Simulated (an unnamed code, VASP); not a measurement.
# Cross-check of ZrN between VASP and the unnamed code, part 2 of 2

Aim: how closely do two programs agree when they are given the same cell, functional and k mesh? The cell is taken from a series of runs on this material, whose earlier steps may have relaxed, scaled, displaced or heated it; both programs get it as it stands.

VASP 6.6.1 and the unnamed code.

So far: Starting point; VASP: elastic constants, LDA.

## Step 3: unnamed code: elastic constants, LDA

Level of this step: the unnamed code beside VASP: Kohn-Sham DFT, plane waves, LDA (unnamed code).

The unnamed code runs on its default PAW (the set named soft_2) files.

The same cell, functional (in two slightly different forms), mesh and smearing now go to the unnamed code, which takes its cutoff from its data sets.

File input.yaml:

```yaml
crystal:
  lattice:
    - [0.0, 2.2630575208, 2.2630575208]
    - [2.2630575208, 0.0, 2.2630575208]
    - [2.2630575208, 2.2630575208, 0.0]
  atoms:
    - { symbol: Zr, position: [0.5, 0.5, 0.5] }
    - { symbol: "N", position: [0.0, 0.0, 0.0] }
kpoints:
  mp_grid: { grid: [4, 4, 4] }
hamiltonian:
  xc: lda
scf:
  occupations: { method: methfessel_paxton, width: 0.25 }
output:
  forces: true
  stress: true
  eigenvalues: true
elastic:
  mode: relaxed_ion
  stencil: two_point
  amplitude: 0.01
```

Started as:

```bash
dft run input.yaml --threads 4 --pin off --max-ram 16384MiB --backend cpu --events-out ev --progress --plain --runs-dir out
```

Numbers of over 12 decimals in the logs are rounded to 6 here.

What it wrote:

```text
Engine: dft, x86_64-unknown-linux-gnu
Pseudopotentials: kind: paw
Pseudopotential: Zr, paw, valence charge 12, recommended cutoff 420 eV (normal), Zr.paw
Pseudopotential: N, paw, valence charge 5, recommended cutoff 420 eV (normal), N.paw
Functional definition: SPW92
  exchange = slater_x
  correlation = pw_c
Crystal: 2 atoms, lattice volume = 23.180 Å³
Basis set: ecut = 420 eV, 459 PW (Γ)
Bands: 13, of which v1, the nominal top of the filled ones, is band 9 counted from 1 (8 counted from 0)
Symmetry: 48 space group operations
Space group: Fm-3m (ITA 225), of the structure as read, at distance tolerance 2.9e-5 Å
k-points: 8 of 64
Non-local potential: Zr, projectors of the file, l = 0: 3, l = 1: 2, l = 2: 2, l = 3: 2
Non-local potential: N, projectors of the file, l = 0: 2, l = 1: 2, l = 2: 1
PAW form: soft (Blöchl's): semilocal exchange-correlation on the pseudo side does not see the compensation charge
PAW frozen core: Zr, regenerated for the run's functional, and the local potential with it (the file was generated under x = pbe(κ = 0.804, μ = 0.219515), c = pbe(β = 0.066725))
PAW frozen core: N, regenerated for the run's functional, and the local potential with it (the file was generated under x = pbe(κ = 0.804, μ = 0.219515), c = pbe(β = 0.066725))
PAW one-centre angular grid: Zr, 590 points (default); XC on 64 Gauss nodes
PAW one-centre angular grid: N, 110 points (default); XC on 64 Gauss nodes
Initial density: superposition of atomic densities (neutral atoms: chi_scale 0, normalization atom), corrected by the library's trained network
Initial wavefunctions: pseudopotential atomic-orbital guess
Functional: x = slater, c = lda
SCF iter   1: F=—  HF=-4455.325540 eV  |F-HF|=—  |Δ(HF+E_count)|=         —  Δρ=8.84e-3  dr2=1.68e-2  ethr=1.77e-3  ⟨swp⟩=5.0  Hψ=504  notcnv=0
preconditioner: auto → none  [insulator: Δε(μ)=1.134 eV  Ē_g=18.973 eV  σ=0.250 eV  W_gap=0.58  n_scr=8 (ndim 8)  ℏωp=29.9 eV  f_vac=0.000  D(μ)=1.87/eV (n_scr^D=14)  ε∞_Penn≈3.5]
SCF iter   2: F=—  HF=-4455.322044 eV  |F-HF|=—  |Δ(HF+E_count)|=   3.50e-3  S|Δr|=    0.00e0  Δρ=3.34e-3  dr2=1.95e-3  ethr=9.91e-5  ⟨swp⟩=1.0  Hψ=168  notcnv=0
SCF iter   3: F=—  HF=-4455.321637 eV  |F-HF|=—  |Δ(HF+E_count)|=   4.08e-4  S|Δr|=    0.00e0  Δρ=5.65e-4  dr2=3.37e-5  ethr=1.15e-5  ⟨swp⟩=2.4  Hψ=124  notcnv=0
SCF iter   4: F=—  HF=-4455.321633 eV  |F-HF|=—  |Δ(HF+E_count)|=   3.82e-6  S|Δr|=    0.00e0  Δρ=9.42e-5  dr2=9.06e-7  ethr=1.98e-7  ⟨swp⟩=1.6  Hψ=112  notcnv=0
SCF iter   5: F=—  HF=-4455.321633 eV  |F-HF|=—  |Δ(HF+E_count)|=   3.15e-7  S|Δr|=    0.00e0  Δρ=9.12e-6  dr2=8.90e-9  ethr=5.33e-9  ⟨swp⟩=1.8  Hψ=129  notcnv=0
SCF iter   6: F=—  HF=-4455.321633 eV  |F-HF|=—  |Δ(HF+E_count)|=  2.17e-10  S|Δr|=    0.00e0  Δρ=5.84e-7  dr2=4.24e-11  ethr=5.23e-11  ⟨swp⟩=2.0  Hψ=146  notcnv=0
SCF iter   7: F=—  HF=-4455.321633 eV  |F-HF|=—  |Δ(HF+E_count)|=  1.18e-11  S|Δr|=    0.00e0  Δρ=4.40e-8  dr2=1.16e-13  ethr=2.49e-13 (applied; sched 1.00e-12)  ⟨swp⟩=2.4  Hψ=169  notcnv=0
SCF iter   8: F=-4455.321633 eV  HF=-4455.321633 eV  |F-HF|=9.09e-13  |Δ(HF+E_count)|=    0.00e0  S|Δr|=    0.00e0  Δρ=1.68e-9  dr2=2.13e-16  ethr=1.00e-12  ⟨swp⟩=5.0  Hψ=354  notcnv=0
SCF 1 converged in 8 iterations: F = -4455.321633 eV  dr2 = 2.13e-16
  greatest PAW one-centre occupation: 0.997 electrons in one spin orbital (limit 2), on the Zr atom at site 0 (counted from 0), in its partial waves of l = 0
Crystal: 2 atoms, lattice volume = 22.948 Å³
Symmetry: 16 space group operations
k-points: 13 of 64
Initial density: handed on by an earlier stage of this run
Initial wavefunctions: those handed on with the density
iter 1 solved again at ethr=7.63e-6 eV; its pass at ethr=3.10e-3 eV (dr2=1.30e-3 eV) is discarded
SCF iter   1: F=—  HF=-4455.317789 eV  |F-HF|=—  |Δ(HF+E_count)|=         —  Δρ=2.55e-3  dr2=1.31e-3  ethr=7.63e-6  ⟨swp⟩=1.2  Hψ=1048  notcnv=0
preconditioner: auto → none  [metal: Δε(μ)=0.126 eV  Ē_g=19.073 eV  σ=0.250 eV  W_gap=0.41  n_scr=8 (ndim 8)  ℏωp=30.0 eV  f_vac=0.000  D(μ)=1.77/eV (n_scr^D=14)]
[...]
SCF 2 converged in 7 iterations: F = -4455.317357 eV  dr2 = 5.16e-14
Crystal: 2 atoms, lattice volume = 23.412 Å³
[...]
preconditioner: auto → none  [metal: Δε(μ)=0.107 eV  Ē_g=18.952 eV  σ=0.250 eV  W_gap=0.35  n_scr=8 (ndim 8)  ℏωp=29.7 eV  f_vac=0.000  D(μ)=1.78/eV (n_scr^D=14)]
[...]
SCF 3 converged in 6 iterations: F = -4455.317739 eV  dr2 = 2.16e-14
Symmetry: 8 space group operations
k-points: 18 of 64
[...]
preconditioner: auto → none  [metal: Δε(μ)=0.075 eV  Ē_g=19.005 eV  σ=0.250 eV  W_gap=0.24  n_scr=8 (ndim 8)  ℏωp=29.9 eV  f_vac=0.000  D(μ)=1.77/eV (n_scr^D=14)]
[...]
SCF iter   5: F=—  HF=-4455.321399 eV  |F-HF|=—  |Δ(HF+E_count)|=  1.82e-12  S|Δr|=    0.00e0  Δρ=2.98e-7  dr2=5.71e-12  ethr=1.91e-12  ⟨swp⟩=2.8  Hψ=392  notcnv=0  defer=2
SCF iter   6: F=—  HF=-4455.321399 eV  |F-HF|=—  |Δ(HF+E_count)|=  9.09e-13  S|Δr|=    0.00e0  Δρ=5.93e-8  dr2=1.55e-13  ethr=3.36e-14 (applied; sched 1.00e-12)  ⟨swp⟩=2.9  Hψ=399  notcnv=0  defer=7
SCF iter   7: F=-4455.321399 eV  HF=-4455.321399 eV  |F-HF|=3.64e-12  |Δ(HF+E_count)|=  2.73e-12  S|Δr|=    0.00e0  Δρ=5.39e-9  dr2=2.49e-15  ethr=1.00e-12  ⟨swp⟩=3.7  Hψ=649  notcnv=0
SCF 4 converged in 7 iterations: F = -4455.321399 eV  dr2 = 2.49e-15
iter 1 solved again at ethr=1.94e-8 eV; its pass at ethr=3.10e-3 eV (dr2=3.29e-6 eV) is discarded
SCF iter   1: F=—  HF=-4455.321403 eV  |F-HF|=—  |Δ(HF+E_count)|=         —  Δρ=1.31e-4  dr2=3.09e-6  ethr=1.94e-8  ⟨swp⟩=1.9  Hψ=1333  notcnv=0
preconditioner: auto → none  [metal: Δε(μ)=0.074 eV  Ē_g=19.005 eV  σ=0.250 eV  W_gap=0.24  n_scr=8 (ndim 8)  ℏωp=29.9 eV  f_vac=0.000  D(μ)=1.77/eV (n_scr^D=14)]
SCF iter   2: F=—  HF=-4455.321401 eV  |F-HF|=—  |Δ(HF+E_count)|=   2.15e-6  S|Δr|=    0.00e0  Δρ=4.22e-5  dr2=2.79e-7  ethr=1.82e-8  ⟨swp⟩=1.7  Hψ=299  notcnv=0
SCF iter   3: F=—  HF=-4455.321399 eV  |F-HF|=—  |Δ(HF+E_count)|=   2.24e-6  S|Δr|=    0.00e0  Δρ=7.40e-6  dr2=6.54e-9  ethr=1.64e-9  ⟨swp⟩=2.3  Hψ=334  notcnv=0
SCF iter   4: F=—  HF=-4455.321399 eV  |F-HF|=—  |Δ(HF+E_count)|=  4.98e-10  S|Δr|=    0.00e0  Δρ=5.56e-7  dr2=4.44e-11  ethr=3.84e-11  ⟨swp⟩=2.1  Hψ=286  notcnv=0
SCF iter   5: F=—  HF=-4455.321399 eV  |F-HF|=—  |Δ(HF+E_count)|=  1.64e-11  S|Δr|=    0.00e0  Δρ=1.24e-7  dr2=1.45e-12  ethr=2.61e-13 (applied; sched 1.00e-12)  ⟨swp⟩=2.1  Hψ=379  notcnv=0  defer=3
SCF iter   6: F=-4455.321399 eV  HF=-4455.321399 eV  |F-HF|=9.09e-13  |Δ(HF+E_count)|=  2.73e-12  S|Δr|=    0.00e0  Δρ=1.85e-8  dr2=2.58e-14  ethr=1.00e-12  ⟨swp⟩=4.0  Hψ=762  notcnv=0
SCF 5 converged in 6 iterations: F = -4455.321399 eV  dr2 = 2.58e-14
SCF converged after 8 iterations
Stability not checked: this state was not tested for a lower state beside it, because cold or Methfessel-Paxton smearing, or corrected tetrahedra, fill the levels in a way that the test cannot read (fill_not_monotonic; see scf.lower_state_search)
Free energy (F): -4455.321633 eV
Harris-Foulkes:  -4455.321633 eV  (|F-HF|=9.09e-13)
Internal energy: -4455.310391 eV  (E = F + TS)
E sigma→0 (E₀):  -4455.318823 eV
Entropy (-TS):   -0.011242 eV (-5.621 meV/atom)
Fermi energy:    17.641409 eV
--- Per-component energies (eV) ---
  E_band       = -17.692868
  E_kinetic    = 469.921776
  E_local      = -605.319102  (includes V_loc(G=0)·N_el)
  E_nonlocal   = 128.760071
  E_hartree    = 181.236969
  E_xc         = -223.171977
  E_vxc        = -270.828928  (∫ρ·V_xc dr)
  E_paw        = -2966.609118  (= ΣΔE_a)
  E_vpaw       = -102.700737  (= ΣTr[D̂ρ^β])
  E_aug_tail   = 0.000113  (compensation charges beyond the density's cutoff)
  E_ewald      = -1440.579569
  E_core_change = 0.450445  (= ΣΔE_core)
  E_smearing   = -0.011242  (= −TS)
  E_closure    = 0.000000  (closes the sum)
  Σ components = -4455.321633   (vs F -4455.321633, Δ=0.00e0)
--- Forces (eV/Å), atoms counted from 1 ---
  atom   1  Zr     0.00000000    -0.00000000     0.00000000
  atom   2  N     -0.00000000     0.00000000     0.00000000
  max |Σ_I F_I| component: 4.25e-29 eV/Å
--- Stress (GPa, compression-positive) ---
       -0.000550      -0.000000       0.000000
       -0.000000      -0.000550      -0.000000
        0.000000       0.000000      -0.000550
  P = ⅓ Tr σ = -0.0005 GPa (-0.005 kbar)
--- Band table (eV; the first three rows and the last of 8) ---
  k-point 0: bands = [... 5 lower, 15.3992, 15.3992, 15.3992, 17.6375, 17.6375, 17.6375, 19.7286, 19.7286]
  k-point 1: bands = [... 5 lower, 12.3528, 13.3520, 13.3520, 18.7504, 19.2003, 19.2003, 23.0387, 23.0387]
  k-point 2: bands = [... 5 lower, 10.2188, 12.2039, 12.2039, 21.2748, 21.3431, 21.3431, 23.0482, 26.2253]
  k-point 7: bands = [... 5 lower, 12.5024, 13.3257, 13.3257, 19.1461, 19.1461, 22.9119, 23.1117, 24.3287]
--- Elastic constants: 2 strain directions × 2 members + reference (group order 48) ---
  dense FFT box of the reference and of every strained cell: 24×24×24
  strains applied: 11, 23; error gains: componentwise 1.00 (the most a stress slope's error grows in a printed constant), spectral 1.73 (1 for all six strains in a standard setting)
  C = ∂σ_k/∂η_j (tension-positive GPa; Voigt order 11 22 33 23 13 12):
       566.095    143.665    143.665      0.000     -0.000     -0.000
       143.665    566.095    143.665     -0.000     -0.000      0.000
       143.665    143.665    566.095     -0.000      0.000      0.000
         0.000      0.000      0.000     33.337     -0.000     -0.000
         0.000      0.000     -0.000      0.000     33.337      0.000
         0.000     -0.000      0.000     -0.000     -0.000     33.337
  reference stress σ⁰ (GPa):      0.001      0.001      0.001      0.000     -0.000      0.000
  C* (energy form; C + prestress term) asymmetry max|C*_kj − C*_jk| = 2.842e-14 GPa — a small one proves nothing (zero by symmetry where the batch's group is 432, −43m or m−3m); a large one is finite-difference/SCF noise where every solve meets its electron count
  moduli (Voigt/Reuss/Hill, GPa): K = 284.48/284.48/284.48   G = 104.49/50.27/77.38   E = 212.84   ν = 0.375
  mechanically stable: yes (min eigenvalue of sym C = 33.34 GPa)
  strain η (Voigt 11):  stress-route row diagonal C_11 = 566.10 GPa, energy-path curvature d²(F+E_count+ΔE)/dδ²/Ω₀ = 564.07 GPa
         δ    σ_11 (GPa)             F (eV)   n_scf  n_hpsi   n_pw
    -1.000e-2      -5.9911       -4455.3173573       7    2952    459   relax 0 steps, max|allowed force component| 1.97e-31 eV/Å
     1.000e-2       5.3308       -4455.3177393       6    2700    469   relax 0 steps, max|allowed force component| 1.97e-29 eV/Å
  strain η (Voigt 23):  stress-route row diagonal C_44 = 33.34 GPa, energy-path curvature d²(F+E_count+ΔE)/dδ²/Ω₀ = 31.08 GPa
         δ    σ_23 (GPa)             F (eV)   n_scf  n_hpsi   n_pw
    -1.000e-2      -0.3334       -4455.3213985       7    4006    465   relax 0 steps, max|allowed force component| 8.89e-29 eV/Å
     1.000e-2       0.3334       -4455.3213985       6    3645    465   relax 0 steps, max|allowed force component| 6.35e-29 eV/Å
```

Run time: 1.1 s. Hardware: 4 threads of AMD EPYC 7R13 (Zen 3), shared host; peak memory 0.35 GiB.

## Step 4: Comparison

Known differences besides the potentials themselves: the two LDA forms differ slightly; the cutoff is 420 eV in the unnamed code and 600 eV in VASP; VASP's log shows a relativistic correction to its local exchange, the unnamed code's none; VASP takes each elastic constant from one size of strain, the unnamed code from those that its log lists. Total energies have different zeros and are not compared.

Both answers:

```
 quantity  unnamed  VASP  difference
C11 (GPa)   566.1  572.9     -1.19 %
C22 (GPa)   566.1  572.9     -1.19 %
C33 (GPa)   566.1  572.9     -1.19 %
C12 (GPa)   143.7  140.8     +2.04 %
C13 (GPa)   143.7  140.8     +2.04 %
C23 (GPa)   143.7  140.8     +2.04 %
C44 (GPa)    33.3   37.3    -10.55 %
C55 (GPa)    33.3   37.3    -10.55 %
C66 (GPa)    33.3   37.3    -10.55 %
```

## Step 5: Summary of results

```yaml
difference_in_c44_elastic_constants_lda: -11 %
```

What this shows: The difference in C44 is -11 % (elastic constants, LDA), beyond the 5 % picked in this series as the mark of a large difference. Such differences can come from data sets, numerical settings and the points named under the comparisons, not from the functional's error against experiment.

[Lines on the potential files, build, host, timing and source positions are cut from VASP's logs without a mark.]

[Logs are printed without paths, hosts, clocks, repeated set-up lines and the standing remarks that a program may print on its own settings, such as how far it seeks lower states.]

[Hosts, paths, dates, database ids (printed as entryN), source tags and the programs' standing remarks are cut or masked in the printed files.]

[VASP runs that did not converge can be left out without a line of their own.]
